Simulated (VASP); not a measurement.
A run of VASP 6.6.1 is set up as follows.

INCAR

```
SYSTEM = BaHg
PREC = Accurate ; ENCUT = 520
EDIFF = 1E-6 ; ISMEAR = 0
SIGMA = 0.1 ; LREAL = .FALSE.
LASPH = .TRUE. ; NELM = 100
ALGO = Fast ; ISIF = 2
LWAVE = .FALSE. ; LCHARG = .FALSE.
GGA = PE ; NBANDS = 18
```

Contents of KPOINTS:

```
Automatic mesh
0
G
  10 10 10
  0 0 0
```

File POSCAR:

```
BaHg
1.0
    4.2046988867      0.0000000000      0.0000000000
    0.0000000000      4.2046988867      0.0000000000
    0.0000000000      0.0000000000      4.2046988867
Ba Hg
1 1
Direct
    0.0000000000      0.0000000000      0.0000000000
    0.5000000000      0.5000000000      0.5000000000
```

Potentials or basis: VASP PAW PBE potentials, release 64 (Ba_sv, Hg).

The run is started by

```sh
$ cat potpaw_PBE.64/Ba_sv/POTCAR potpaw_PBE.64/Hg/POTCAR > POTCAR
$ mpirun -np 1 vasp_std > vasp.out
```

(1) Estimate the band gap on the k mesh.

(2) Predict the pressure.

Results:

(1) none (metal or under the smearing width).

(2) 0.3 GPa.

The PBE single point behind this (2 atoms in its input) needed 58 s (wall time) on one MPI rank of Intel Xeon Platinum 8559C (Emerald Rapids). The host was shared with other jobs.
